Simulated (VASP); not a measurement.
# ZnO (zincite): optical spectrum

Wanted: where ZnO (zincite) absorbs light, and how strongly it screens. The cell is of the wurtzite type, one of the forms listed for this formula. Left out of this account: 1 further run (dielectric: left out by a picked rule on small gaps (direct gap under 1 eV, or under 0.5 eV with spin-orbit coupling)). The start is a cell from a database of measured crystal structures.

Calculated with VASP 6.6.1; PBE; plane waves and PAW (Zn, O), in the first sound run; inputs show where later runs differ.

**Measured values to reproduce.**

For ZnO, wurtzite (bulk crystal), “Effect of Strain and Surface Proximity on the Acceptor Grouping in ZnO” (2023, pmc:10652265) quotes earlier work: band gap (experimental band gap quoted from earlier work) about 3.38 eV [literature gap quoted in the computational methods as the target for the +U parameters …].

### 1. Starting point

Symmetry: P6_3mc, No. 186, hexagonal system. The conventional cell has a = 3.249 Å, b = 3.249 Å, c = 5.206 Å, α = 90.00°, β = 90.00°, γ = 120.00°. Zn has 4 O at 1.97 to 1.98 Å nearest. O has 4 Zn at 1.97 to 1.98 Å nearest. Farther neighbours and most contacts between anions are not listed.

Coordinates:

```xyz
4
Lattice="3.2493 0.0000 0.0000 -1.6247 2.8140 0.0000 0.0000 0.0000 5.2057" Properties=species:S:1:pos:R:3 pbc="T T T"
Zn    1.6247    0.9380    0.0000
Zn    0.0000    1.8760    2.6029
O     0.0000    1.8760    4.5759
O     1.6247    0.9380    1.9730
```

### 2. Ground state

The ground state comes first.

The input, INCAR:

```
SYSTEM = ZnO
PREC = Accurate
ENCUT = 520
EDIFF = 1E-07
NELM = 100
ISMEAR = 0
SIGMA = 0.05
LREAL = .FALSE.
ALGO = Normal
GGA = PE
NBANDS = 24
LORBIT = 11
LWAVE = .FALSE.
LCHARG = .FALSE.
KPAR = 4
```

The input, POSCAR:

```
ZnO
1.0
    3.2493080000      0.0000000000      0.0000000000
   -1.6246540000      2.8139832727      0.0000000000
    0.0000000000      0.0000000000      5.2057090000
Zn O
2 2
Direct
    0.6666666667      0.3333333333      0.0000000000
    0.3333333333      0.6666666667      0.5000000000
    0.3333333333      0.6666666667      0.8790100000
    0.6666666667      0.3333333333      0.3790100000
```

The input, KPOINTS:

```
Automatic mesh
0
Gamma
8 8 5
0 0 0
```

Potentials, in the order of the species: Zn and O (PBE family, release 64).

On the command line:

```sh
mpirun -np 4 vasp_std
```

The log of the run:

```text
[banner, memory and clock lines left out]
running    4 mpi-ranks, on    1 nodes
 distrk:  each k-point on    1 cores,    4 groups
 distr:  one band on    1 cores,    1 groups

 POSCAR found type information on POSCAR ZnO
 POSCAR found :  2 types and       4 ions
 LDA part: xc-table for (Slater+PW92), standard interpolation
 POSCAR, INCAR and KPOINTS ok, starting setup
 FFT: planning ... GRIDC
 FFT: planning ... GRID_SOFT
 FFT: planning ... GRID
 WAVECAR not read
 entering main loop
       N       E                     dE             d eps       ncg     rms          rms(c)
DAV:   1     0.280790338803E+03    0.28079E+03   -0.18695E+04  1464   0.219E+03
DAV:   2     0.658407105116E+01   -0.27421E+03   -0.26080E+03  1568   0.422E+02
DAV:   3    -0.206439255831E+02   -0.27228E+02   -0.27007E+02  1616   0.139E+02
DAV:   4    -0.210618370989E+02   -0.41791E+00   -0.41766E+00  1688   0.183E+01
DAV:   5    -0.210643542348E+02   -0.25171E-02   -0.25171E-02  1640   0.136E+00    0.147E+01
DAV:   6    -0.176703757714E+02    0.33940E+01   -0.90311E+00  2496   0.666E+01    0.905E+00
DAV:   7    -0.178517455153E+02   -0.18137E+00   -0.27202E+00  1480   0.182E+01    0.537E+00
DAV:   8    -0.178663707980E+02   -0.14625E-01   -0.60589E-01  2176   0.780E+00    0.166E+00
DAV:   9    -0.178145217654E+02    0.51849E-01   -0.12586E-01  2200   0.665E+00    0.311E-01
DAV:  10    -0.178175029728E+02   -0.29812E-02   -0.43961E-02  1472   0.146E+00    0.144E-01
DAV:  11    -0.178174992626E+02    0.37102E-05   -0.97114E-04  1984   0.339E-01    0.293E-02
DAV:  12    -0.178175538225E+02   -0.54560E-04   -0.77639E-05  1664   0.105E-01    0.304E-02
DAV:  13    -0.178175495651E+02    0.42574E-05   -0.20122E-05  1928   0.897E-02    0.111E-02
DAV:  14    -0.178175485279E+02    0.10372E-05   -0.89536E-06  1704   0.358E-02    0.390E-03
DAV:  15    -0.178175480784E+02    0.44945E-06   -0.12249E-06  1920   0.109E-02    0.112E-03
DAV:  16    -0.178175480263E+02    0.52096E-07   -0.13041E-07   912   0.333E-03
   1 F= -.17817548E+02 E0= -.17817548E+02  d E =-.575350E-16
```

Wall time 13 s (4 MPI ranks of AMD EPYC 7R43, shared host); peak memory 0.55 GiB.

The logs omit lines about the potential files and the build; timing stands in the text.

OUTCAR, selected parts (step 2):

```text
ion  position               nearest neighbor table
   1  0.667  0.333  0.000-   4 1.97   3 1.98   3 1.98   3 1.98
   2  0.333  0.667  0.500-   3 1.97   4 1.98   4 1.98   4 1.98
   3  0.333  0.667  0.879-   2 1.97   1 1.98   1 1.98   1 1.98
   4  0.667  0.333  0.379-   1 1.97   2 1.98   2 1.98   2 1.98

  LATTYP: Found a hexagonal cell.
 ALAT       =     3.2493080000
 C/A-ratio  =     1.6020977390

 Subroutine GETGRP returns: Found 12 space group operations
 (whereof  6 operations were pure point group operations)

The static configuration has the point symmetry C_3v.
 The point group associated with its full space group is C_6v.

 Found     30 irreducible k-points:

   k-points           NKPTS =     30   k-points in BZ     NKDIM =     30   number of bands    NBANDS=     24

   dimension x,y,z NGX =    24 NGY =   24 NGZ =   40
   dimension x,y,z NGXF=    48 NGYF=   48 NGZF=   80

   ENCUT  =  520.0 eV  38.22 Ry    6.18 a.u.   6.04  6.04  9.68*2*pi/ulx,y,z

   NELECT =      36.0000    total number of electrons

 k-points in reciprocal lattice and weights: Automatic mesh
   0.00000000  0.00000000  0.00000000       0.003
   0.12500000  0.00000000  0.00000000       0.019
   0.25000000  0.00000000  0.00000000       0.019
   0.37500000  0.00000000  0.00000000       0.019
   0.50000000  0.00000000  0.00000000       0.009
   0.12500000  0.12500000  0.00000000       0.019
   0.25000000  0.12500000  0.00000000       0.038
   0.37500000  0.12500000  0.00000000       0.038
   0.25000000  0.25000000  0.00000000       0.019
[...]
0.25000000  0.25000000  0.40000000       0.038
   0.37500000  0.25000000  0.40000000       0.038

 average (electrostatic) potential at core
       1 -35.8009       2 -35.8009       3 -73.1443       4 -73.1443

 E-fermi :   1.4705

 k-point     1 :       0.0000    0.0000    0.0000
  band No.  band energies     occupation
    ...
     14       0.3909      2.00000
     15       0.3909      2.00000
     16       1.1317      2.00000
     17       1.2024      2.00000
     18       1.2024      2.00000
     19       1.9906      0.00000
     20       6.4098      0.00000
     21       9.4642      0.00000
     22      14.0483      0.00000
     23      14.0483      0.00000
    ...

 k-point     2 :       0.1250    0.0000    0.0000
  band No.  band energies     occupation
    ...
     14      -0.1563      2.00000
     15       0.1860      2.00000
     16       0.4016      2.00000
     17       1.0262      2.00000
     18       1.0935      2.00000
     19       3.0019      0.00000
     20       7.0294      0.00000
     21       9.4533      0.00000
     22      12.6557      0.00000
     23      14.1997      0.00000
    ...

 k-point     3 :       0.2500    0.0000    0.0000
  band No.  band energies     occupation
    ...
     14      -1.2930      2.00000
     15      -0.5052      2.00000
     16      -0.3101      2.00000
     17       0.7038      2.00000
     18       0.8135      2.00000
     19       4.4618      0.00000
     20       8.2251      0.00000
     21       9.3774      0.00000
     22      10.8199      0.00000
     23      12.8234      0.00000
    ...

  Total        1.6269213      1.6269213      2.1547827      0.0000000      0.0000000      0.0000000
  in kB       54.7626988     54.7626988     72.5306861      0.0000000      0.0000000      0.0000000
  external PRESSURE =      60.6853613 kB  Pullay stress =       0.0000000 kB

  energy-cutoff  :      520.00
  volume of cell :       47.60
      direct lattice vectors                 reciprocal lattice vectors
     3.249308000  0.000000000  0.000000000     0.307757836  0.177684070  0.000000000
    -1.624654000  2.813983273  0.000000000     0.000000000  0.355368139  0.000000000
     0.000000000  0.000000000  5.205709000     0.000000000  0.000000000  0.192096792

 POSITION                                       TOTAL-FORCE (eV/Angst)
 -----------------------------------------------------------------------------------
      1.62465      0.93799      0.00000        -0.000000      0.000000     -0.075020
     -0.00000      1.87599      2.60285         0.000000      0.000000     -0.075020
     -0.00000      1.87599      4.57587        -0.000000      0.000000      0.075020
      1.62465      0.93799      1.97302         0.000000      0.000000      0.075020
 -----------------------------------------------------------------------------------
    total drift:                               -0.000000     -0.000000     -0.000171

  FREE ENERGIE OF THE ION-ELECTRON SYSTEM (eV)
  ---------------------------------------------------
  free  energy   TOTEN  =       -17.8175480263 eV

  energy  without entropy=      -17.8175480263  energy(sigma->0) =      -17.81754803

 total charge
# of ion       s       p       d       tot
------------------------------------------
    1        0.457   0.488   9.904  10.850
    2        0.457   0.488   9.904  10.850
    3        1.550   3.459   0.000   5.009
    4        1.550   3.459   0.000   5.009
--------------------------------------------------
tot          4.014   7.895  19.808  31.717

[... 3 further parts left out ...]
```

The gap is read on the k-mesh alone, so it is an upper bound where the band edges lie off the mesh.

This step gave:

| Property | Result |
| --- | --- |
| free energy (TOTEN) | -17.82 eV |
| Fermi energy | 1.470 eV |
| pressure | 6.069 GPa |
| gap on the k-mesh | 0.7882 eV |
| least direct gap on the k-mesh | 0.7882 eV |

The cell has a gap of 0.788 eV on this mesh and a pressure of +6.1 GPa, which holds the misfit of the given cell and coordinates with this functional, and any error of cutoff, mesh and data sets. Forces of up to 0.075 eV/Å remain in these settings.

### 3. Spectrum

LOPTICS sums the direct transitions; the mesh is finer and NBANDS larger than for the ground state.

INCAR, as its differences from that of step 2:

```diff
@@ -10,4 +10,3 @@
 GGA = PE
-NBANDS = 24
-LORBIT = 11
+NBANDS = 40
 LWAVE = .FALSE.
@@ -15 +14,4 @@
 KPAR = 4
+LOPTICS = .TRUE.
+NEDOS = 2000
+CSHIFT = 0.2
```

POSCAR is that of step 2.

The input, KPOINTS:

```
Automatic mesh
0
Gamma
11 11 6
0 0 0
```

On the command line:

```sh
mpirun -np 4 vasp_std
```

The log of the run:

```text
[... set-up lines as in an earlier step ...]
 entering main loop
       N       E                     dE             d eps       ncg     rms          rms(c)
DAV:   1     0.322624280911E+03    0.32262E+03   -0.15730E+04  5728   0.131E+03
DAV:   2     0.175541439243E+02   -0.30507E+03   -0.26775E+03  5136   0.339E+02
DAV:   3    -0.203042485213E+02   -0.37858E+02   -0.37032E+02  5880   0.106E+02
DAV:   4    -0.210621182442E+02   -0.75787E+00   -0.75712E+00  5824   0.159E+01
DAV:   5    -0.210643772727E+02   -0.22590E-02   -0.22590E-02  5600   0.888E-01    0.147E+01
DAV:   6    -0.177335063002E+02    0.33309E+01   -0.19679E+00  7856   0.400E+01    0.912E+00
DAV:   7    -0.178520983521E+02   -0.11859E+00   -0.19801E+00  5576   0.105E+01    0.522E+00
DAV:   8    -0.178317178400E+02    0.20381E-01   -0.19327E-01  5736   0.262E+00    0.130E+00
DAV:   9    -0.178172773969E+02    0.14440E-01   -0.10586E-02  6320   0.157E+00    0.212E-01
DAV:  10    -0.178176453149E+02   -0.36792E-03   -0.62114E-03  5824   0.396E-01    0.630E-02
DAV:  11    -0.178179062310E+02   -0.26092E-03   -0.17698E-04  5552   0.696E-02    0.105E-02
DAV:  12    -0.178179171255E+02   -0.10894E-04   -0.14712E-05  5920   0.276E-02    0.116E-02
DAV:  13    -0.178179172119E+02   -0.86440E-07   -0.30434E-06  5552   0.125E-02    0.363E-03
DAV:  14    -0.178179168473E+02    0.36458E-06   -0.39681E-07  6752   0.781E-03    0.489E-04
DAV:  15    -0.178179168219E+02    0.25409E-07   -0.64834E-08  3280   0.252E-03
   1 F= -.17817917E+02 E0= -.17817917E+02  d E =-.171626E-11
 optical routines
 imaginary and real dielectric function
 recalculating local potential from charge density
 direction            1
 direction            2
 direction            3
```

The job ended after 33 s (4 MPI ranks; peak memory 1.2 GiB; 2.1 min of CPU time).

Parts of OUTCAR (step 3):

```text
 Found     64 irreducible k-points:

   k-points           NKPTS =     64   k-points in BZ     NKDIM =     64   number of bands    NBANDS=     40

   NELECT =      36.0000    total number of electrons

 E-fermi :   1.4119

 k-point     1 :       0.0000    0.0000    0.0000
  band No.  band energies     occupation
    ...
     14       0.3905      2.00000
     15       0.3905      2.00000
     16       1.1313      2.00000
     17       1.2020      2.00000
     18       1.2020      2.00000
     19       1.9903      0.00000
     20       6.4096      0.00000
     21       9.4639      0.00000
     22      14.0481      0.00000
     23      14.0482      0.00000
    ...

 k-point     2 :       0.0909    0.0000    0.0000
  band No.  band energies     occupation
    ...
     14       0.0896      2.00000
     15       0.2792      2.00000
     16       0.6628      2.00000
     17       1.0759      2.00000
     18       1.1435      2.00000
     19       2.6388      0.00000
     20       6.7556      0.00000
     21       9.4588      0.00000
     22      13.1873      0.00000
     23      14.1300      0.00000
    ...

  Total        1.6190306      1.6190306      2.1478973      0.0000000      0.0000000      0.0000000
  in kB       54.4970972     54.4970972     72.2989220      0.0000000      0.0000000      0.0000000
  external PRESSURE =      60.4310388 kB  Pullay stress =       0.0000000 kB

 POSITION                                       TOTAL-FORCE (eV/Angst)
 -----------------------------------------------------------------------------------
      1.62465      0.93799      0.00000         0.000000      0.000000     -0.074994
     -0.00000      1.87599      2.60285        -0.000000      0.000000     -0.074994
     -0.00000      1.87599      4.57587         0.000000      0.000000      0.074994
      1.62465      0.93799      1.97302        -0.000000     -0.000000      0.074994
 -----------------------------------------------------------------------------------
    total drift:                               -0.000000     -0.000000     -0.000159

  FREE ENERGIE OF THE ION-ELECTRON SYSTEM (eV)
  ---------------------------------------------------
  free  energy   TOTEN  =       -17.8179168219 eV

  energy  without entropy=      -17.8179168219  energy(sigma->0) =      -17.81791682

 plasma frequency squared (from intraband transitions) (eV^2)
  --------------------------------------------------------------------------------------
       0.000       0.000       0.000
       0.000       0.000       0.000
       0.000       0.000       0.000

[... 7 parts as in an earlier step ...]

[... 6 further parts left out ...]
```

These are independent-particle spectra without excitons or local fields, and fine structure depends on the mesh and on CSHIFT.

This step gave:

```yaml
fermi_energy: 1.412 eV
pressure: 6.043 GPa
gap_on_the_k_mesh: 0.7883 eV
least_direct_gap_on_the_k_mesh: 0.7883 eV
```

The imaginary dielectric function has structure finer than the step of the table below, so its rows give means over 0.5 eV, whole bins alone (the curve runs from 0 to 25.0 eV). Peaks (eV: height): xx 0.80: 1.54, 1.50: 1.80, 6.49: 2.73, 10.19: 4.50; zz 0.86: 1.45, 1.56: 2.09, 2.72: 1.95, 3.86: 2.00, 6.49: 3.32, 10.74: 3.99, 12.70: 4.49.

Absorption under the direct gap is the tail of the CSHIFT broadening, and fine structure depends on the mesh. The imaginary dielectric function by photon energy; means over each step:

```
photon energy (eV)     xx     zz
               0.5  0.642  0.460
               1.0   1.10   1.13
               1.5   1.48   1.62
               2.0   1.52   1.46
               2.5   1.32   1.58
               3.0   1.51   1.63
               3.5   1.20   1.31
               4.0   1.55   1.73
               4.5   1.27   1.31
               5.0   1.69   1.81
               5.5   1.73   1.80
               6.0   2.00   1.78
               6.5   2.65   3.01
               7.0   2.49   2.57
               7.5   2.36   2.64
               8.0   2.33   2.34
               8.5   2.25   2.57
               9.0   2.66   2.80
               9.5   3.24   2.72
              10.0   4.17   2.69
              10.5   4.41   3.36
              11.0   4.07   3.61
              11.5   3.49   3.46
              12.0   3.63   4.19
              12.5   3.48   4.41
              13.0   3.36   3.98
              13.5   3.29   3.81
              14.0   3.01   3.14
              14.5   2.44   2.21
              15.0   1.81   1.60
              15.5   1.39   1.30
              16.0   1.27   1.30
              16.5   1.11   1.24
              17.0   1.02   1.11
              17.5  0.980  1.000
              18.0  0.948  0.984
              18.5  0.854  0.888
              19.0  0.724  0.703
              19.5  0.560  0.513
              20.0  0.522  0.521
              20.5  0.510  0.470
              21.0  0.514  0.490
              21.5  0.493  0.429
              22.0  0.485  0.446
              22.5  0.485  0.395
              23.0  0.456  0.355
              23.5  0.434  0.380
              24.0  0.408  0.386
              24.5  0.386  0.388
```

Table of real dielectric function by photon energy:

```
photon energy (eV)       xx       zz
                 0     5.40     5.37
                 1     4.61     4.77
                 2     4.11     4.36
                 3     3.69     3.62
                 4     3.62     3.45
                 5     3.99     3.96
                 6     4.08     4.10
                 7     3.34     3.23
                 8     3.03     2.76
                 9     3.38     2.60
                10     3.19     2.79
                11     1.15     1.92
                12    0.815     1.81
                13    0.149  -0.0101
                14   -0.615    -1.09
                15   -0.829   -0.847
                16   -0.425   -0.289
                17   -0.178   -0.250
                18  -0.0778   -0.113
                19  -0.0842   -0.195
                20    0.176    0.134
                21    0.326    0.254
                22    0.412    0.348
                23    0.419    0.468
                24    0.488    0.558
```

[end of part 1 of 2]

[Lines on the potential files, build, host, timing and source positions are cut from VASP's logs without a mark.]

[Logs are printed without paths, hosts, clocks, repeated set-up lines and the standing remarks that a program may print on its own settings, such as how far it seeks lower states.]

[Hosts, paths, dates, database ids (printed as entryN), source tags and the programs' standing remarks are cut or masked in the printed files.]
